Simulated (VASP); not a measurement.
Here is a VASP 6.6.1 calculation.

The input INCAR:

```
PREC = Accurate
ENCUT = 520
EDIFF = 1E-6
ISMEAR = -1
SIGMA = 0.03
LREAL = False
LASPH = True
NELM = 100
ALGO = Normal
ISIF = 2
LWAVE = False
LCHARG = False
GGA = PS
NBANDS = 17
```

File KPOINTS:

```
regular mesh
0
Gamma
  13 13 13
```

The input POSCAR:

```
TiOs
1.0
    3.0171252148      0.0000000000      0.0000000000
    0.0000000000      3.0171252148      0.0000000000
    0.0000000000      0.0000000000      3.0171252148
Ti Os
1 1
Direct
    0.5000000000      0.5000000000      0.5000000000
    0.0000000000      0.0000000000      0.0000000000
```

Potentials or basis: VASP PAW PBE potentials, release 64 (Ti_sv, Os).

Command:

```sh
$ cat potpaw_PBE.64/Ti_sv/POTCAR potpaw_PBE.64/Os/POTCAR > POTCAR
$ mpirun -np 1 vasp_std > vasp.out
```

Estimate the band gap on the k mesh.

zero (band 10 reaches 10.75 eV, above the bottom of band 11 at 9.54 eV).

Estimate the pressure.

13.0 GPa.

Caveat: the PAW data sets were made with another functional, which shifts forces and pressure a little; spin-orbit coupling is left out, which moves the levels of the heavy elements.

Cost: the PBEsol single point behind this (2 atoms in its input) took 16 s of wall time on one MPI rank of Intel Xeon 6975P-C (Granite Rapids). The host was shared with other jobs, which can slow a run.
